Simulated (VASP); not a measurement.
# Band-edge properties of Rb2O (R-3m), part 8 of 10

Aim: the gap of Rb2O, the masses at its band edges and their response to strain. The start is a computed cell from the Materials Project.

VASP 6.6.1, plane waves and PAW; the level of theory is named at each step.

So far, least gap on mesh and path (eV): step 3 (bands on a dense mesh) 0.357; step 8 (bands on the mesh of the strain series) 0.356; step 10 (bands of the strained cell, strain hydrostatic -0.5 %) 0.369; step 12 (bands of the strained cell, strain hydrostatic 0.5 %) 0.346; step 16 (bands of the strained cell, strain along x 0.5 %) 0.353.

## (18) Bands of the strained cell

Level of this step: LDA; plane waves and PAW (Rb_sv, O) (VASP).

The input, INCAR:

```
SYSTEM = Rb2O
PREC = Accurate
ENCUT = 520
EDIFF = 1E-06
NELM = 100
ISMEAR = 0
SIGMA = 0.02
LREAL = .FALSE.
ALGO = Normal
GGA = CA
NBANDS = 25
LORBIT = 11
LWAVE = .FALSE.
LCHARG = .FALSE.
KPAR = 4
ISIF = 2
```

The input, POSCAR:

```
Rb2O
1.0
    2.1624879810      1.2422704529      5.9389880000
   -2.1624879810      1.2422704529      5.9389880000
    0.0000000000     -2.4845409058      5.9389880000
Rb O
2 1
Direct
    0.2668658027      0.2668658027      0.2668507028
    0.7331341973      0.7331341973      0.7331492972
    0.0000000000      0.0000000000      0.0000000000
```

The input, KPOINTS:

```
Automatic mesh
0
Gamma
8 8 8
0 0 0
```

The input, KPOINTS_OPT:

```
Line mode
16
Line-mode
Reciprocal
  0.00000000   0.00000000   0.00000000 GAMMA
 -0.50000000  -0.50000000  -1.00000000 Y

 -0.50000000  -0.50000000  -1.00000000 Y
 -0.69583531  -0.69583531  -1.10832939 F

 -0.69583531  -0.69583531  -1.10832939 F
  0.00000000   0.00000000  -0.50000000 L

  0.00000000   0.00000000  -0.50000000 L
  0.19528957  -0.19528957  -0.50000000 I

  0.80471043   0.19528957   0.50000000 I1
  0.50000000   0.50000000   0.50000000 Z

  0.50000000   0.50000000   0.50000000 Z
  0.69583531   0.69583531   0.10832939 F1

 -0.50000000  -0.50000000  -1.00000000 Y
 -0.39309801  -0.60690199  -1.00000000 X1

  0.39309801  -0.39309801   0.00000000 X
  0.00000000   0.00000000   0.00000000 GAMMA

  0.00000000   0.00000000   0.00000000 GAMMA
  0.00000000  -0.50000000  -0.50000000 N

  0.50000000   0.00000000   0.00000000 M
  0.00000000   0.00000000   0.00000000 GAMMA
```

PAW data sets: Rb_sv and O (LDA family, release 64).

The run is started by

```
$ mpirun -np 4 vasp_std
```

The program printed:

```text
[... set-up lines as in an earlier step ...]
 entering main loop
       N       E                     dE             d eps       ncg     rms          rms(c)
DAV:   1     0.117160975270E+03    0.11716E+03   -0.10311E+04  7500   0.827E+02
DAV:   2    -0.934323705647E+01   -0.12650E+03   -0.12038E+03 10442   0.187E+02
DAV:   3    -0.164616075364E+02   -0.71184E+01   -0.70839E+01 10529   0.404E+01
DAV:   4    -0.165785508296E+02   -0.11694E+00   -0.11686E+00 10565   0.417E+00
[...]
DAV:  15    -0.108331320229E+02    0.55423E-04   -0.26369E-04  9198   0.436E-02    0.530E-03
DAV:  16    -0.108331331772E+02   -0.11543E-05   -0.74190E-06  8421   0.114E-02    0.513E-03
DAV:  17    -0.108331326423E+02    0.53491E-06   -0.14383E-06  5004   0.309E-03
   1 F= -.10833133E+02 E0= -.10833133E+02  d E =-.166201E-26
 Start KPOINTS_OPT (optional k-point list driver)
k-point batch [1-150\160]
       N       E                     dE             ncg
DAV:   1    -0.209277404518E+05   -0.10510E+06     7500
DAV:   2    -0.377108414797E+05   -0.16783E+05    10111
DAV:   3    -0.388751546774E+05   -0.11643E+04    10679
DAV:   4    -0.389027114477E+05   -0.27557E+02    10494
DAV:   5    -0.389032994932E+05   -0.58805E+00    10501
DAV:   6    -0.389033070385E+05   -0.75453E-02    10720
DAV:   7    -0.389033071062E+05   -0.67731E-04     9201
DAV:   8    -0.389033071069E+05   -0.63233E-06     6718
k-point batch [151-160\160]
       N       E                     dE             ncg
DAV:   1     0.799151196143E+05   -0.31118E+04      500
DAV:   2     0.788254504146E+05   -0.10897E+04      664
DAV:   3     0.787510995082E+05   -0.74351E+02      741
DAV:   4     0.787492474110E+05   -0.18521E+01      703
DAV:   5     0.787492243069E+05   -0.23104E-01      672
DAV:   6     0.787492239651E+05   -0.34180E-03      719
DAV:   7     0.787492239601E+05   -0.50048E-05      584
DAV:   8     0.787492239600E+05   -0.37704E-07      464
```

Run time: 2.4 min. Hardware: 4 MPI ranks of Intel Xeon 6975P-C (Granite Rapids), shared host; peak memory 2.4 GiB.

From OUTCAR (step 18):

```text
  Total       -1.1613690     -1.1035771     -0.4434941      0.0000000      0.0024607      0.0000000
  in kB      -19.4378059    -18.4705450     -7.4227509      0.0000000      0.0411851      0.0000000
  external PRESSURE =     -15.1103673 kB  Pullay stress =       0.0000000 kB

 POSITION                                       TOTAL-FORCE (eV/Angst)
 -----------------------------------------------------------------------------------
      0.00000      0.00004      4.75465         0.000000     -0.000022      0.000639
      0.00000     -0.00004     13.06232         0.000000      0.000022     -0.000639
      0.00000      0.00000      0.00000         0.000000      0.000000     -0.000000
 -----------------------------------------------------------------------------------
    total drift:                                0.000000     -0.000000      0.000000

  FREE ENERGIE OF THE ION-ELECTRON SYSTEM (eV)
  ---------------------------------------------------
  free  energy   TOTEN  =       -10.8331326423 eV

  energy  without entropy=      -10.8331326423  energy(sigma->0) =      -10.83313264

[... 2 parts as in an earlier step ...]

[... 1 further part left out ...]
[key lines of the parts left out:]
E-fermi :   0.1843
```

Electronic bands along the path, in eV, zero at the valence-band top; v1 is the highest filled band, c1 the lowest empty one:

| point | v3 | v2 | v1 | c1 | c2 | c3 | c4 |
| --- | --- | --- | --- | --- | --- | --- | --- |
| Γ | -0.84 | -0.49 | -0.48 | 0.35 | 4.54 | 5.57 | 5.60 |
| 0.47 of the way | -0.66 | -0.45 | -0.33 | 1.68 | 4.29 | 4.95 | 5.12 |
| Y | -0.73 | -0.15 | 0.00 | 2.60 | 3.43 | 3.88 | 5.88 |
| 0.53 of the way | -0.73 | -0.16 | -0.02 | 2.57 | 3.45 | 4.03 | 5.80 |
| F | -0.74 | -0.17 | -0.06 | 2.45 | 3.58 | 4.29 | 5.71 |
| 0.53 of the way | -0.66 | -0.16 | -0.02 | 2.58 | 3.45 | 4.06 | 5.71 |
| L | -0.55 | -0.14 | -0.04 | 2.69 | 3.36 | 4.51 | 5.80 |
| 0.53 of the way | -0.35 | -0.18 | -0.12 | 2.78 | 3.40 | 4.83 | 4.84 |
| I | -0.30 | -0.24 | -0.13 | 2.97 | 3.58 | 3.79 | 5.34 |
| jump to I1 | -0.30 | -0.24 | -0.13 | 2.97 | 3.58 | 3.79 | 5.34 |
| 0.53 of the way | -0.70 | -0.45 | -0.26 | 2.04 | 4.18 | 4.48 | 4.99 |
| Z | -1.02 | -0.47 | -0.46 | 1.87 | 3.31 | 5.19 | 6.21 |
| 0.47 of the way | -0.73 | -0.29 | -0.28 | 2.07 | 4.00 | 4.74 | 4.82 |
| F1 | -0.74 | -0.17 | -0.06 | 2.45 | 3.58 | 4.29 | 5.71 |
| jump to Y | -0.73 | -0.15 | 0.00 | 2.60 | 3.43 | 3.88 | 5.88 |
| 0.47 of the way | -0.66 | -0.17 | -0.02 | 2.68 | 3.47 | 3.85 | 5.81 |
| X1 | -0.46 | -0.20 | -0.07 | 2.89 | 3.63 | 3.68 | 5.60 |
| jump to X | -0.46 | -0.20 | -0.07 | 2.89 | 3.63 | 3.68 | 5.60 |
| 0.47 of the way | -0.49 | -0.42 | -0.12 | 2.08 | 4.31 | 4.52 | 5.09 |
| Γ | -0.84 | -0.49 | -0.48 | 0.35 | 4.54 | 5.57 | 5.60 |
| 0.47 of the way | -0.85 | -0.40 | -0.32 | 1.56 | 4.17 | 5.10 | 5.74 |
| N | -0.73 | -0.15 | 0.00 | 2.59 | 3.41 | 3.89 | 5.88 |
| jump to M | -0.55 | -0.14 | -0.05 | 2.68 | 3.34 | 4.50 | 5.79 |
| 0.47 of the way | -0.68 | -0.41 | -0.29 | 1.57 | 4.42 | 4.72 | 5.95 |
| Γ | -0.84 | -0.49 | -0.48 | 0.35 | 4.54 | 5.57 | 5.60 |

Of the projections kept (Rb, O), the largest for each band there; the rest of the weight can lie on other orbitals:

| point | v3 | v2 | v1 | c1 | c2 | c3 | c4 |
| --- | --- | --- | --- | --- | --- | --- | --- |
| Γ | O 0.92 | O 0.92 | O 0.91 | Rb 0.84 | O 0.59 | Rb 1.00 | Rb 1.00 |
| Y | O 0.90 | O 0.91 | O 0.91 | Rb 0.98 | O 0.53 | Rb 0.99 | Rb 0.82 |
| F | O 0.90 | O 0.91 | O 0.91 | Rb 0.59 | Rb 0.84 | Rb 0.82 | Rb 0.84 |
| L | O 0.91 | O 0.90 | O 0.90 | Rb 0.81 | Rb 0.97 | Rb 0.99 | Rb 0.58 |
| I | O 0.91 | O 0.89 | O 0.92 | Rb 0.94 | Rb 0.91 | Rb 0.71 | Rb 0.93 |
| I1 | O 0.91 | O 0.89 | O 0.92 | Rb 0.94 | Rb 0.91 | Rb 0.71 | Rb 0.93 |

The electronic bands as a text plot (rows in eV, shown from -1.0 to 6.4 only; labels by their first letter):

```
    6.2 | +    +     +   ++++++  +++  +++    ++             + +
    5.9 |  +    +++++  +        +   +   +++++          ++++++++
    5.6 |+++   +  +  ++ +              + + ++     +++++ ++     ++
    5.3 |  +  +          + +++    +   +      +  ++    +        +
    5.0 |   ++            +   ++ + + +        ++       +      +
    4.7 |+   +          ++      +   ++         ++  ++   +    +  +
    4.4 | +++++   +   ++  +   ++      +  +    +++++  ++    +++++
    4.1 |      +++ +++     + +++     + ++    +         + ++ +
    3.7 |     +             ++  +   + +   +++++         +  +
    3.4 |      +++++++++++++     +++   ++++++            ++
    3.1 |
    2.8 |              ++++++              +++
    2.5 |      ++++++++      +         ++++   +          +++
    2.2 |     +               +       +        +        +   +
    1.9 |    +                 +++++++          +      +
    1.6 |   +                                                +
    1.3 |  +                                     +            +
    1.0 |                                             +
    0.7 | +                                       +  +         +
    0.4 |+                                         ++           +
    0.1 |      ***********             *****             ***
   -0.2 |  **********************   **************    *********
   -0.6 |*******     *****   ******** *** **   ********    ******
   -0.9 |***    *****           ******   *        *********    **
         Γ      Y F    L  I|I     Z     F|X|X       Γ    N|M    Γ
```

The path shows an indirect gap of 0.35 eV (valence top at Y, conduction bottom at Γ). The least direct gap is 0.84 eV.

## (19) Strained cell, atoms relaxed

Edit INCAR of step 18 so:

```diff
@@ -10,3 +10,3 @@
 GGA = CA
-NBANDS = 25
+NBANDS = 18
 LORBIT = 11
@@ -15,2 +15,5 @@
 KPAR = 4
+IBRION = 2
+NSW = 30
 ISIF = 2
+EDIFFG = -0.003
```

The input, POSCAR:

```
Rb2O
1.0
    2.1624879810      1.2547555831      5.9389880000
   -2.1624879810      1.2547555831      5.9389880000
    0.0000000000     -2.5095111662      5.9389880000
Rb O
2 1
Direct
    0.2671446482      0.2671446482      0.2671446482
    0.7328553518      0.7328553518      0.7328553518
    0.0000000000      0.0000000000      0.0000000000
```

KPOINTS is that of step 18.

The run is started by

```
$ mpirun -np 4 vasp_std
```

The program printed:

```text
[... set-up lines as in an earlier step ...]
 entering main loop
       N       E                     dE             d eps       ncg     rms          rms(c)
DAV:   1     0.134603060939E+03    0.13460E+03   -0.10812E+04  5400   0.115E+03
DAV:   2    -0.680339977238E+01   -0.14141E+03   -0.13770E+03  7436   0.233E+02
DAV:   3    -0.163910679589E+02   -0.95877E+01   -0.95680E+01  7648   0.606E+01
DAV:   4    -0.165584796036E+02   -0.16741E+00   -0.16732E+00  7938   0.691E+00
[...]
DAV:  15    -0.108213900636E+02    0.60211E-04   -0.45355E-04  5872   0.664E-02    0.250E-03
DAV:  16    -0.108213911483E+02   -0.10847E-05   -0.11026E-05  6544   0.154E-02    0.361E-03
DAV:  17    -0.108213910525E+02    0.95787E-07   -0.64188E-07  3752   0.376E-03
   1 F= -.10821391E+02 E0= -.10821391E+02  d E =-.108214E+02
[...]
2 F= -.10821409E+02 E0= -.10821409E+02  d E =-.182924E-04
[...]
3 F= -.10821447E+02 E0= -.10821447E+02  d E =-.555437E-04
[...]
4 F= -.10821442E+02 E0= -.10821442E+02  d E =-.506581E-04
[...]
5 F= -.10821458E+02 E0= -.10821458E+02  d E =-.664717E-04
[...]
reached required accuracy - stopping structural energy minimisation
```

Wall time 2.2 min (4 MPI ranks); peak memory 1.8 GiB; 7.8 min of CPU time.

OUTCAR, selected parts (step 19):

```text
  Total       -1.2067424     -1.2640402     -0.4618701      0.0000000     -0.0028089      0.0000000
  in kB      -19.9962527    -20.9457023     -7.6533900      0.0000000     -0.0465454      0.0000000
  external PRESSURE =     -16.1984483 kB  Pullay stress =       0.0000000 kB

 POSITION                                       TOTAL-FORCE (eV/Angst)
 -----------------------------------------------------------------------------------
      0.00000      0.00016      4.76434        -0.000000      0.000114     -0.000302
      0.00000     -0.00016     13.05262        -0.000000     -0.000114      0.000302
      0.00000      0.00000      0.00000         0.000000     -0.000000      0.000000
 -----------------------------------------------------------------------------------
    total drift:                                0.000000     -0.000000      0.000000

  FREE ENERGIE OF THE ION-ELECTRON SYSTEM (eV)
  ---------------------------------------------------
  free  energy   TOTEN  =       -10.8214575243 eV

  energy  without entropy=      -10.8214575243  energy(sigma->0) =      -10.82145752

[... 2 parts as in an earlier step ...]

[... 2 further parts left out ...]
[key lines of the parts left out:]
E-fermi :   0.1770
```

## (20) Bands of the strained cell

Edit INCAR of step 19 so:

```diff
@@ -10,3 +10,3 @@
 GGA = CA
-NBANDS = 18
+NBANDS = 25
 LORBIT = 11
@@ -15,5 +15,2 @@
 KPAR = 4
-IBRION = 2
-NSW = 30
 ISIF = 2
-EDIFFG = -0.003
```

The input, POSCAR:

```
Rb2O
1.0
    2.1624879810      1.2547555831      5.9389880000
   -2.1624879810      1.2547555831      5.9389880000
    0.0000000000     -2.5095111662      5.9389880000
Rb O
2 1
Direct
    0.2674259189      0.2674259189      0.2673625313
    0.7325740811      0.7325740811      0.7326374687
    0.0000000000      0.0000000000      0.0000000000
```

KPOINTS is that of step 19.

The input, KPOINTS_OPT:

```
Line mode
16
Line-mode
Reciprocal
  0.00000000   0.00000000   0.00000000 GAMMA
  0.50000000   0.50000000   1.00000000 Y

  0.50000000   0.50000000   1.00000000 Y
  0.69642456   0.69642456   1.10715089 F

  0.69642456   0.69642456   1.10715089 F
  0.00000000   0.00000000   0.50000000 L

  0.00000000   0.00000000   0.50000000 L
  0.19695632  -0.19695632   0.50000000 I

 -0.19695632  -0.80304368  -0.50000000 I1
 -0.50000000  -0.50000000  -0.50000000 Z

 -0.50000000  -0.50000000  -0.50000000 Z
 -0.69642456  -0.69642456  -0.10715089 F1

  0.50000000   0.50000000   1.00000000 Y
  0.60856874   0.39143126   1.00000000 X1

  0.39143126  -0.39143126   0.00000000 X
  0.00000000   0.00000000   0.00000000 GAMMA

  0.00000000   0.00000000   0.00000000 GAMMA
  0.50000000   0.00000000   0.50000000 N

  0.00000000  -0.50000000   0.00000000 M
  0.00000000   0.00000000   0.00000000 GAMMA
```

The run is started by

```
$ mpirun -np 4 vasp_std
```

The program printed:

```text
[... set-up lines as in an earlier step ...]
 entering main loop
       N       E                     dE             d eps       ncg     rms          rms(c)
DAV:   1     0.116844138774E+03    0.11684E+03   -0.10280E+04  7500   0.827E+02
DAV:   2    -0.939755637306E+01   -0.12624E+03   -0.12033E+03 10604   0.187E+02
DAV:   3    -0.164433971914E+02   -0.70458E+01   -0.70126E+01 10417   0.402E+01
DAV:   4    -0.165664399040E+02   -0.12304E+00   -0.12295E+00 10629   0.420E+00
[...]
DAV:  15    -0.108214570182E+02    0.73254E-04   -0.33288E-04  9231   0.486E-02    0.761E-03
DAV:  16    -0.108214581819E+02   -0.11637E-05   -0.97732E-06  8445   0.127E-02    0.596E-03
DAV:  17    -0.108214576553E+02    0.52663E-06   -0.10784E-06  5271   0.280E-03
   1 F= -.10821458E+02 E0= -.10821458E+02  d E =-.312880E-15
 Start KPOINTS_OPT (optional k-point list driver)
k-point batch [1-150\160]
       N       E                     dE             ncg
DAV:   1    -0.210530469371E+05   -0.10606E+06     7500
DAV:   2    -0.378319100072E+05   -0.16779E+05    10098
DAV:   3    -0.390145618337E+05   -0.11827E+04    10784
DAV:   4    -0.390442842943E+05   -0.29722E+02    10597
DAV:   5    -0.390448234206E+05   -0.53913E+00    10604
DAV:   6    -0.390448304870E+05   -0.70664E-02    10719
DAV:   7    -0.390448305344E+05   -0.47397E-04     9180
DAV:   8    -0.390448305350E+05   -0.62054E-06     6658
k-point batch [151-160\160]
       N       E                     dE             ncg
DAV:   1     0.808486417013E+05   -0.32048E+04      500
DAV:   2     0.797312305485E+05   -0.11174E+04      657
DAV:   3     0.796539181263E+05   -0.77312E+02      742
DAV:   4     0.796524895895E+05   -0.14285E+01      695
DAV:   5     0.796524708769E+05   -0.18713E-01      720
DAV:   6     0.796524705886E+05   -0.28823E-03      664
DAV:   7     0.796524705853E+05   -0.33479E-05      600
DAV:   8     0.796524705852E+05   -0.37471E-07      416
```

Wall time 2.2 min (4 MPI ranks); peak memory 2.4 GiB.

OUTCAR, selected parts (step 20):

```text
  Total       -1.1973913     -1.2546781     -0.4482897      0.0000000     -0.0028023      0.0000000
  in kB      -19.8413017    -20.7905682     -7.4283582      0.0000000     -0.0464351      0.0000000
  external PRESSURE =     -16.0200760 kB  Pullay stress =       0.0000000 kB

 POSITION                                       TOTAL-FORCE (eV/Angst)
 -----------------------------------------------------------------------------------
      0.00000      0.00016      4.76434        -0.000000      0.000123      0.000589
      0.00000     -0.00016     13.05262        -0.000000     -0.000123     -0.000589
      0.00000      0.00000      0.00000         0.000000      0.000000      0.000000
 -----------------------------------------------------------------------------------
    total drift:                                0.000000     -0.000000      0.000000

  FREE ENERGIE OF THE ION-ELECTRON SYSTEM (eV)
  ---------------------------------------------------
  free  energy   TOTEN  =       -10.8214576553 eV

  energy  without entropy=      -10.8214576553  energy(sigma->0) =      -10.82145766

[... 2 parts as in an earlier step ...]

[... 1 further part left out ...]
[key lines of the parts left out:]
E-fermi :   0.1090
```

Electronic bands along the path, in eV, zero at the valence-band top; v1 is the highest filled band, c1 the lowest empty one:

| point | v3 | v2 | v1 | c1 | c2 | c3 | c4 |
| --- | --- | --- | --- | --- | --- | --- | --- |
| Γ | -0.83 | -0.49 | -0.48 | 0.35 | 4.53 | 5.54 | 5.57 |
| 0.47 of the way | -0.65 | -0.45 | -0.32 | 1.68 | 4.26 | 4.93 | 5.10 |
| Y | -0.72 | -0.14 | 0.00 | 2.58 | 3.40 | 3.91 | 5.84 |
| 0.47 of the way | -0.72 | -0.15 | -0.02 | 2.56 | 3.42 | 4.02 | 5.79 |
| F | -0.73 | -0.16 | -0.07 | 2.42 | 3.57 | 4.30 | 5.69 |
| 0.47 of the way | -0.68 | -0.15 | -0.03 | 2.55 | 3.44 | 4.02 | 5.70 |
| L | -0.55 | -0.13 | -0.05 | 2.68 | 3.33 | 4.48 | 5.80 |
| 0.53 of the way | -0.34 | -0.17 | -0.13 | 2.76 | 3.37 | 4.82 | 4.84 |
| I | -0.31 | -0.23 | -0.12 | 2.96 | 3.56 | 3.78 | 5.33 |
| jump to I1 | -0.31 | -0.23 | -0.12 | 2.96 | 3.56 | 3.78 | 5.33 |
| 0.47 of the way | -0.64 | -0.42 | -0.21 | 2.12 | 4.07 | 4.63 | 4.82 |
| Z | -1.00 | -0.47 | -0.46 | 1.87 | 3.30 | 5.16 | 6.18 |
| 0.47 of the way | -0.72 | -0.30 | -0.27 | 2.08 | 3.98 | 4.73 | 4.80 |
| F1 | -0.73 | -0.16 | -0.07 | 2.42 | 3.57 | 4.30 | 5.69 |
| jump to Y | -0.72 | -0.14 | 0.00 | 2.58 | 3.40 | 3.91 | 5.84 |
| 0.47 of the way | -0.65 | -0.16 | -0.02 | 2.66 | 3.44 | 3.88 | 5.77 |
| X1 | -0.44 | -0.20 | -0.08 | 2.88 | 3.61 | 3.69 | 5.56 |
| jump to X | -0.44 | -0.20 | -0.08 | 2.88 | 3.61 | 3.69 | 5.56 |
| 0.53 of the way | -0.56 | -0.48 | -0.16 | 1.85 | 4.46 | 4.59 | 5.17 |
| Γ | -0.83 | -0.49 | -0.48 | 0.35 | 4.53 | 5.54 | 5.57 |
| 0.47 of the way | -0.83 | -0.39 | -0.32 | 1.56 | 4.16 | 5.11 | 5.69 |
| N | -0.72 | -0.15 | 0.00 | 2.60 | 3.42 | 3.90 | 5.84 |
| jump to M | -0.54 | -0.13 | -0.04 | 2.68 | 3.34 | 4.49 | 5.80 |
| 0.47 of the way | -0.67 | -0.41 | -0.29 | 1.56 | 4.41 | 4.73 | 5.89 |
| Γ | -0.83 | -0.49 | -0.48 | 0.35 | 4.53 | 5.54 | 5.57 |

Of the projections kept (Rb, O), the largest for each band there; the rest of the weight can lie on other orbitals:

| point | v3 | v2 | v1 | c1 | c2 | c3 | c4 |
| --- | --- | --- | --- | --- | --- | --- | --- |
| Γ | O 0.92 | O 0.92 | O 0.92 | Rb 0.84 | O 0.59 | Rb 1.00 | Rb 1.00 |
| Y | O 0.90 | O 0.91 | O 0.91 | Rb 0.99 | O 0.53 | Rb 0.99 | Rb 0.81 |
| F | O 0.90 | O 0.91 | O 0.91 | Rb 0.58 | Rb 0.84 | Rb 0.82 | Rb 0.84 |
| L | O 0.91 | O 0.91 | O 0.90 | Rb 0.79 | Rb 0.97 | Rb 0.99 | Rb 0.58 |
| I | O 0.91 | O 0.89 | O 0.92 | Rb 0.94 | Rb 0.91 | Rb 0.70 | Rb 0.93 |
| I1 | O 0.91 | O 0.89 | O 0.92 | Rb 0.94 | Rb 0.91 | Rb 0.70 | Rb 0.93 |

The electronic bands as a text plot (rows in eV, shown from -1.0 to 6.4 only; labels by their first letter):

```
    6.2 | +    +     +   ++++++  +++   ++    ++             + +
    5.9 |  +    +++++  +            +    ++++           ++++++
    5.6 |+++   +  ++ ++ +    +  +      +++ ++     ++++++++    +++
    5.3 |  +  +          + ++     +   +      +  +++   +        +
    5.0 |   ++            +   ++ + + +        ++       +      +
    4.7 |    +           ++         +           +  ++   +    +  +
    4.4 |++++ +   +   +++     +++    ++  +    +++++  ++  + +++++
    4.1 |    + +++ +++     +  +++    + ++    +         +  + +
    3.8 |     +             ++      + +   +++++         +  +
    3.4 |      +++++++++++++     +++   ++++++            ++
    3.1 |
    2.8 |               +++++              +++
    2.5 |      +++++++++     +         ++++   +          +++
    2.2 |     +               +       +        +        +   +
    1.9 |    +                 +++++++          +      +
    1.6 |   +                                                +
    1.3 |  +                                     +            +
    1.0 |                                             +
    0.7 | +                                       +  +         +
    0.4 |+                                         ++           +
    0.1 |      **********              *****             **
   -0.2 |   *********************    *************     ********
   -0.5 |*******     *****   ******** *** **   ********    ******
   -0.8 |***    *****          *******   *        *********   ***
         Γ      Y F    L   I|I    Z     F|X|X       Γ    N|M    Γ
```

The path shows an indirect gap of 0.35 eV (valence top at N, conduction bottom at Γ). The least direct gap is 0.84 eV.

[end of part 8 of 10]

[Lines on the potential files, build, host, timing and source positions are cut from VASP's logs without a mark.]

[Logs are printed without paths, hosts, clocks, repeated set-up lines and the standing remarks that a program may print on its own settings, such as how far it seeks lower states.]

[Hosts, paths, dates, database ids (printed as entryN), source tags and the programs' standing remarks are cut or masked in the printed files.]

[In band tables of VASP the shares of atoms and orbitals are scaled to a sum of 1 inside the atoms' spheres.]

[Gaps and slopes under strain along one axis are those of the sampled path and mesh points; where strain splits equal valleys, another of them can be the edge.]
